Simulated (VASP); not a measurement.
# YbP (Fm-3m) in VASP: notebook

Runs on YbP. Level: PBE. Tasks: single point.

Everything below comes from runs of VASP 6.6.1. Logs are shortened: lines on timing, memory, paths and dates and some standing lists are left out, and cuts for length are marked.

## Step 1: Starting point

It takes space group Fm-3m (No. 225, cubic). Conventional cell: a = 5.551 Å, b = 5.551 Å, c = 5.551 Å, α = 90.00°, β = 90.00°, γ = 90.00°. Yb (site symmetry m-3m) is surrounded by 6 P at 2.78 Å. P (site symmetry m-3m) has 6 Yb at 2.78 Å as nearest neighbours.

## Step 2: Single point, PBE, collinear spin, ferromagnetic start

The input, INCAR:

```
PREC = Accurate
ENCUT = 500
EDIFF = 1E-6
ISMEAR = 0
SIGMA = 0.05
LREAL = False
LASPH = True
NELM = 100
ALGO = Normal
ISIF = 2
LWAVE = False
LCHARG = False
ISPIN = 2
MAGMOM = 1 0
LORBIT = 11
LMAXMIX = 6
GGA = PE
```

The input, KPOINTS:

```
regular mesh
0
Gamma
  8 8 8
```

The input, POSCAR:

```
YbP
1.0
    0.0000000000      2.7757500000      2.7757500000
    2.7757500000      0.0000000000      2.7757500000
    2.7757500000      2.7757500000      0.0000000000
Yb P
1 1
Direct
    0.5000000000      0.5000000000      0.5000000000
    0.0000000000      0.0000000000      0.0000000000
```

Potentials or basis: VASP PAW PBE potentials, release 64 (Yb, P).

Command:

```sh
$ cat potpaw_PBE.64/Yb/POTCAR potpaw_PBE.64/P/POTCAR > POTCAR
$ mpirun -np 1 vasp_std > vasp.out
```

OUTCAR:

```text
PREC = Accurate
   ENCUT = 500
   EDIFF = 1E-6
   ISMEAR = 0
   LREAL = False
   LASPH = True
   NELM = 100
   ISIF = 2
   ISPIN = 2
   LORBIT = 11
   GGA = PE

 ion  position               nearest neighbor table
   1  0.500  0.500  0.500-   2 2.78   2 2.78   2 2.78   2 2.78   2 2.78   2 2.78
   2  0.000  0.000  0.000-   1 2.78   1 2.78   1 2.78   1 2.78   1 2.78   1 2.78

  LATTYP: Found a face centered cubic cell.
 ALAT       =     5.5515000000

  Lattice vectors:

 A1 = (   0.0000000000,   2.7757500000,   2.7757500000)
 A2 = (   2.7757500000,   0.0000000000,   2.7757500000)
 A3 = (   2.7757500000,   2.7757500000,   0.0000000000)

Analysis of symmetry for initial positions (statically):
=====================================================================
 Subroutine PRICEL returns:
 Original cell was already a primitive cell.

 Routine SETGRP: Setting up the symmetry group for a
 face centered cubic supercell.

 Subroutine GETGRP returns: Found 48 space group operations
 (whereof 48 operations were pure point group operations)
 out of a pool of 48 trial point group operations.

The static configuration has the point symmetry O_h .

Analysis of symmetry for dynamics (positions and initial velocities):
=====================================================================
 Subroutine PRICEL returns:
 Original cell was already a primitive cell.

 Routine SETGRP: Setting up the symmetry group for a
 face centered cubic supercell.

 Subroutine GETGRP returns: Found 48 space group operations
 (whereof 48 operations were pure point group operations)
 out of a pool of 48 trial point group operations.

The dynamic configuration has the point symmetry O_h .

Analysis of structural, dynamic, and magnetic symmetry:
=====================================================================
 Subroutine PRICEL returns:
 Original cell was already a primitive cell.

 Routine SETGRP: Setting up the symmetry group for a
 face centered cubic supercell.

 Subroutine GETGRP returns: Found 48 space group operations
 (whereof 48 operations were pure point group operations)
 out of a pool of 48 trial point group operations.

The overall configuration has the point symmetry O_h .

 Subroutine INISYM returns: Found 48 space group operations
 (whereof 48 operations are pure point group operations),
 and found     1 'primitive' translations

----------------------------------------------------------------------------------------

                                     Primitive cell

  volume of cell :      42.7731

  direct lattice vectors                    reciprocal lattice vectors
     0.000000000  2.775750000  2.775750000    -0.180131496  0.180131496  0.180131496
     2.775750000  0.000000000  2.775750000     0.180131496 -0.180131496  0.180131496
     2.775750000  2.775750000  0.000000000     0.180131496  0.180131496 -0.180131496

  length of vectors
     3.925503296  3.925503296  3.925503296     0.311996903  0.311996903  0.311996903

  position of ions in fractional coordinates (direct lattice)
     0.500000000  0.500000000  0.500000000
     0.000000000  0.000000000  0.000000000

  ion indices of the primitive-cell ions
   primitive index   ion index
                 1           1
                 2           2

----------------------------------------------------------------------------------------

 KPOINTS: regular mesh

Automatic generation of k-mesh.
 Grid dimensions read from file:
 generate k-points for:    8    8    8

 Generating k-lattice:

  Cartesian coordinates                     Fractional coordinates (reciprocal lattice)
    -0.022516437  0.022516437  0.022516437     0.125000000  0.000000000  0.000000000
     0.022516437 -0.022516437  0.022516437     0.000000000  0.125000000  0.000000000
     0.022516437  0.022516437 -0.022516437     0.000000000  0.000000000  0.125000000

  Length of vectors
     0.038999613  0.038999613  0.038999613

  Shift w.r.t. Gamma in fractional coordinates (k-lattice)
     0.000000000  0.000000000  0.000000000

 Subroutine IBZKPT returns following result:
 ===========================================

 Found     29 irreducible k-points:

 Following reciprocal coordinates:
            Coordinates               Weight
  0.000000  0.000000  0.000000      1.000000
  0.125000  0.000000  0.000000      8.000000
  0.250000  0.000000  0.000000      8.000000
  0.375000  0.000000  0.000000      8.000000
  0.500000  0.000000  0.000000      4.000000
  0.125000  0.125000  0.000000      6.000000
[... 16 lines left out ...]
  0.500000  0.250000  0.125000     48.000000
 -0.375000  0.250000  0.125000     24.000000
 [... further k-points ...]
   k-points           NKPTS =     29   k-points in BZ     NKDIM =     29   number of bands    NBANDS=     19
   number of dos      NEDOS =    301   number of ions     NIONS =      2
   total plane-waves  NPLWV =  27000
   dimension x,y,z NGX =    30 NGY =   30 NGZ =   30
   dimension x,y,z NGXF=    60 NGYF=   60 NGZF=   60
   ions per type =               1   1
   NGX,Y,Z   is equivalent  to a cutoff of  12.71, 12.71, 12.71 a.u.
   NGXF,Y,Z  is equivalent  to a cutoff of  25.41, 25.41, 25.41 a.u.
 SYSTEM =  unknown system
   PREC   = accura    normal or accurate (medium, high low for compatibility)
   ISTART =      0    job   : 0-new  1-cont  2-samecut
   ICHARG =      2    charge: 1-file 2-atom 10-const
   ISPIN  =      2    spin polarized calculation?
   LNONCOLLINEAR =      F non collinear calculations
   LSORBIT =      F    spin-orbit coupling
   LASPH  =      T    aspherical Exc in radial PAW
   ENCUT  =  500.0 eV  36.75 Ry    6.06 a.u.   7.16  7.16  7.16*2*pi/ulx,y,z
   NELM   =    100;   NELMIN=  2; NELMDL= -5     # of ELM steps
   EDIFF  = 0.1E-05   stopping-criterion for ELM
   LREAL  =      F    real-space projection
   EDIFFG = 0.1E-04   stopping-criterion for IOM
   NSW    =      0    number of steps for IOM
   IBRION =     -1    ionic relax: 0-MD 1-quasi-New 2-CG
   NFREE  =      0    steps in history (QN), initial steepest desc. (CG)
   ISIF   =      2    stress and relaxation
   ISYM   =      2    0-nonsym 1-usesym 2-fastsym
   POTIM  = 0.5000    time-step for ionic-motion
   TEBEG  =    0.0;   TEEND  =   0.0 temperature during run
   PSTRESS=    0.0 pullay stress
   NELECT =      29.0000    total number of electrons
   NUPDOWN=      -1.0000    fix difference up-down
   EMIN   =  10.00;   EMAX   =-10.00  energy-range for DOS
   EFERMI =   0.00;   METHOD = LEGACY
   ISMEAR =     0;   SIGMA  =   0.05  broadening in eV -4-tet -1-fermi 0-gaus
   EFERMI_NEDOS =   21; number of points for ismear=-14 and -15
   IALGO  =     38    algorithm
   IMIX   =      4    mixing-type and parameters
     AMIX     =   0.40;   BMIX     =  1.00
     AMIX_MAG =   1.60;   BMIX_MAG =  1.00
  volume/ion in A,a.u.               =      21.39       144.32
  Fermi-wavevector in a.u.,A,eV,Ry     =   1.438193  2.717791 28.142276  2.068399
  Thomas-Fermi vector in A             =   2.557187
   LORBIT       =     11    0 simple, 1 ext, 2 COOP (PROOUT), +10 PAW based schemes
   GGA     = PE    functional components
   LHFCALC =     F    Hartree Fock is set to
   AEXX    =    0.0000 exact exchange contribution
   IVDW    =     0    specifies the selected vdW correction
   LEPSILON=     F    determine dielectric tensor
   LRPA    =     F    only Hartree local field effects (RPA)
 spin polarized calculation
 Gauss-broadening in eV      SIGMA  =   0.05
  energy-cutoff  :      500.00
  volume of cell :       42.77
 maximum number of plane-waves:      1106
 NGX is ok and might be reduce to    30
   NGX = 15   NGY = 15   NGZ = 15

 number of electron      29.0000011 magnetization       0.2054336

 Free energy of the ion-electron system (eV)
  ---------------------------------------------------
  ext. energy  EPLUGINS =         0.00000000
  ---------------------------------------------------
  free energy    TOTEN  =       -11.31981916 eV

  energy without entropy =      -11.31511274  energy(sigma->0) =      -11.31746595

 E-fermi :   3.2808     XC(G=0): -10.7686

 val. band max:        3.2756871891   @ k =   0.2500   0.0000   0.0000
 cond. band min:       3.2814712268   @ k =   0.3750   0.2500   0.0000
 fundamental gap:      0.0057840377
 Fermi energy:         3.2808351473

 spin component 1

 k-point     1 :       0.0000    0.0000    0.0000
  band No.  band energies     occupation
      1     -47.6659      1.00000
      2     -19.7647      1.00000
      3     -19.7647      1.00000
      4     -19.7647      1.00000
      5      -7.0301      1.00000
      6       2.4573      1.00000
[... 11 lines left out ...]
     18       6.1415      0.00000
     19       7.0657      0.00000
[... 485 lines left out ...]
 k-point    24 :      -0.3750    0.2500    0.1250
  band No.  band energies     occupation
      1     -47.6570      1.00000
      2     -19.9723      1.00000
      3     -19.8488      1.00000
      4     -19.8099      1.00000
      5      -5.2446      1.00000
      6      -0.0660      1.00000
[... 11 lines left out ...]
     18       9.8483      0.00000
     19      10.7845      0.00000

 [... further k-points ...]

 spin component 2

 k-point     1 :       0.0000    0.0000    0.0000
  band No.  band energies     occupation
      1     -47.5910      1.00000
      2     -19.7121      1.00000
      3     -19.7121      1.00000
      4     -19.7121      1.00000
      5      -7.0100      1.00000
      6       2.5811      1.00000
[... 11 lines left out ...]
     18       6.1579      0.00000
     19       7.0894      0.00000
[... 485 lines left out ...]
 k-point    24 :      -0.3750    0.2500    0.1250
  band No.  band energies     occupation
      1     -47.5820      1.00000
      2     -19.9210      1.00000
      3     -19.7967      1.00000
      4     -19.7576      1.00000
      5      -5.2223      1.00000
      6      -0.0467      1.00000
[... 11 lines left out ...]
     18       9.8689      0.00000
     19      10.8041      0.00000

 [... further k-points ...]

------------------------ aborting loop because EDIFF is reached ----------------------------------------

  FORCE on cell =-STRESS in cart. coord.  units (eV):
  Direction    XX          YY          ZZ          XY          YZ          ZX
  --------------------------------------------------------------------------------------
  -------------------------------------------------------------------------------------
  Total        0.6711604      0.6711604      0.6711604      0.0000000      0.0000000      0.0000000
  in kB       25.1400347     25.1400347     25.1400347      0.0000000      0.0000000      0.0000000
  external PRESSURE =      25.1400347 kB  Pullay stress =       0.0000000 kB

 VOLUME and BASIS-vectors are now :
 -----------------------------------------------------------------------------
  energy-cutoff  :      500.00
  volume of cell :       42.77
      direct lattice vectors                 reciprocal lattice vectors
     0.000000000  2.775750000  2.775750000    -0.180131496  0.180131496  0.180131496
     2.775750000  0.000000000  2.775750000     0.180131496 -0.180131496  0.180131496
     2.775750000  2.775750000  0.000000000     0.180131496  0.180131496 -0.180131496

 POSITION                                       TOTAL-FORCE (eV/Angst)
 -----------------------------------------------------------------------------------
      2.77575      2.77575      2.77575         0.000000     -0.000000     -0.000000
      0.00000      0.00000      0.00000        -0.000000      0.000000      0.000000
 -----------------------------------------------------------------------------------
    total drift:                                0.000000     -0.000000      0.000000

  FREE ENERGIE OF THE ION-ELECTRON SYSTEM (eV)
  ---------------------------------------------------
  free  energy   TOTEN  =       -11.3198191583 eV

  energy  without entropy=      -11.3151127372  energy(sigma->0) =      -11.31746595

 total charge

# of ion       s       p       d       f       tot
--------------------------------------------------
    1        2.142   6.068   0.532  13.385  22.127
    2        1.041   1.528   0.000   0.000   2.569
--------------------------------------------------
tot          3.183   7.596   0.532  13.385  24.695

 magnetization (x)

# of ion       s       p       d       f       tot
--------------------------------------------------
    1        0.001  -0.001   0.006   0.171   0.177
    2        0.001   0.010   0.000   0.000   0.011
--------------------------------------------------
tot          0.001   0.009   0.006   0.171   0.188
```

It took 2.8 min on 1 thread of AMD EPYC 7R13 (Zen 3), shared host; peak memory 0.2 GiB.

Results:

- Free energy: -11.3198 eV
- Pressure: 2.5 GPa
- Band gap on the k mesh: none (metal or under the smearing width)
- Net moment: 0.21 μB per cell
- Site moments: Yb +0.18; P +0.01 μB
- Valence electrons inside the program's atomic spheres: Yb 22.13; P 2.57

Levels at points of the mesh, in eV from the Fermi level:
Spin up:
```
           k point  band 13  band 14  band 15  band 16  band 17  band 18
(0.00, 0.00, 0.00)     1.46     1.46     1.46     2.86     2.86     2.86
(0.50, 0.00, 0.00)    -0.44    -0.37    -0.34     4.97     6.24     6.31
(0.50, 0.50, 0.00)    -0.33     0.41     0.41     0.57     4.60     5.16
```
Spin down:
| k point | band 10 | band 11 | band 12 | band 13 | band 14 | band 15 | band 16 | band 17 | band 18 | band 19 |
| --- | --- | --- | --- | --- | --- | --- | --- | --- | --- | --- |
| (0.00, 0.00, 0.00) | -0.24 | -0.24 | -0.24 | 1.52 | 1.52 | 1.52 | 2.88 | 2.88 | 2.88 | 3.81 |
| (0.50, 0.00, 0.00) | -0.33 | -0.33 | -0.30 | -0.30 | -0.24 | -0.22 | 4.99 | 6.26 | 6.33 | 6.33 |
| (0.50, 0.50, 0.00) | -0.30 | -0.29 | -0.29 | -0.21 | 0.49 | 0.49 | 0.58 | 4.62 | 5.18 | 7.45 |

Caveat: spin-orbit coupling is left out, which moves the levels of the heavy elements; without U or exact exchange the f levels are misplaced, which can shift volumes. The state reached can hang on the start; a lower one may exist.

## Step 3: Single point, PBE, collinear spin, ferromagnetic start

The input, run.py:

```python
from ase.calculators.vasp import Vasp
from ase.dft.bandgap import bandgap
from ase.io import read

atoms = read('POSCAR')
atoms.set_initial_magnetic_moments([1.0, 0.0])
calc = Vasp(
    directory='calc',
    xc='pbe',
    pp='PBE',
    setups='minimal',
    prec='Accurate',
    encut=500,
    ediff=1e-07,
    ismear=0,
    sigma=0.05,
    lreal=False,
    lasph=True,
    nelm=150,
    algo='Normal',
    isif=2,
    lwave=False,
    lcharg=True,
    ispin=2,
    lorbit=11,
    lmaxmix=6,
    lelf=True,
    lvhar=True,
    kpts=[8, 8, 8],
    gamma=True,
    nbands=26,
)
atoms.calc = calc

print('energy (eV):', atoms.get_potential_energy())
print('free energy (eV):', atoms.get_potential_energy(force_consistent=True))
print('forces (eV/A):')
print(atoms.get_forces())
print('stress (eV/A^3, Voigt):', atoms.get_stress())
print('Fermi level (eV):', calc.get_fermi_level())
print('moment (muB):', atoms.get_magnetic_moment())
print('site moments (muB):', atoms.get_magnetic_moments())
gap, top, bottom = bandgap(calc)
print('band gap (eV):', gap, 'from (spin, k, band)', top, 'to', bottom)
```

POSCAR is that of step 2.

Potentials or basis: VASP PAW PBE potentials, release 64 (Yb, P).

Command:

```sh
$ python run.py
```

It took 2.8 min on 1 thread of AMD EPYC 7R13 (Zen 3), shared host; peak memory 0.2 GiB.

It converged, with:

| Item | Value |
| --- | --- |
| Free energy | -11.3198 eV |
| Pressure | 2.5 GPa |
| Band gap on the k mesh | none (metal or under the smearing width) |
| Net moment | 0.21 μB per cell |
| Site moments | Yb +0.18; P +0.01 μB |
| Valence electrons inside the program's atomic spheres | Yb 22.13; P 2.57 |

Levels at points of the mesh, in eV from the Fermi level:
Spin up:
| k point | band 12 | band 13 | band 14 | band 15 | band 16 | band 17 | band 18 | band 19 |
| --- | --- | --- | --- | --- | --- | --- | --- | --- |
| (0.00, 0.00, 0.00) | -0.37 | 1.46 | 1.46 | 1.46 | 2.86 | 2.86 | 2.86 | 3.78 |
| (0.50, 0.00, 0.00) | -0.44 | -0.44 | -0.37 | -0.34 | 4.97 | 6.24 | 6.31 | 6.31 |
| (0.50, 0.50, 0.00) | -0.43 | -0.33 | 0.41 | 0.41 | 0.57 | 4.60 | 5.16 | 7.43 |
Spin down:
| k point | band 11 | band 12 | band 13 | band 14 | band 15 | band 16 | band 17 | band 18 |
| --- | --- | --- | --- | --- | --- | --- | --- | --- |
| (0.00, 0.00, 0.00) | -0.24 | -0.24 | 1.52 | 1.52 | 1.52 | 2.88 | 2.88 | 2.88 |
| (0.50, 0.00, 0.00) | -0.33 | -0.30 | -0.30 | -0.24 | -0.22 | 4.99 | 6.26 | 6.33 |
| (0.50, 0.50, 0.00) | -0.29 | -0.29 | -0.21 | 0.49 | 0.49 | 0.58 | 4.62 | 5.18 |

Caveat: spin-orbit coupling is left out, which moves the levels of the heavy elements; without U or exact exchange the f levels are misplaced, which can shift volumes. The state reached can hang on the start; a lower one may exist.
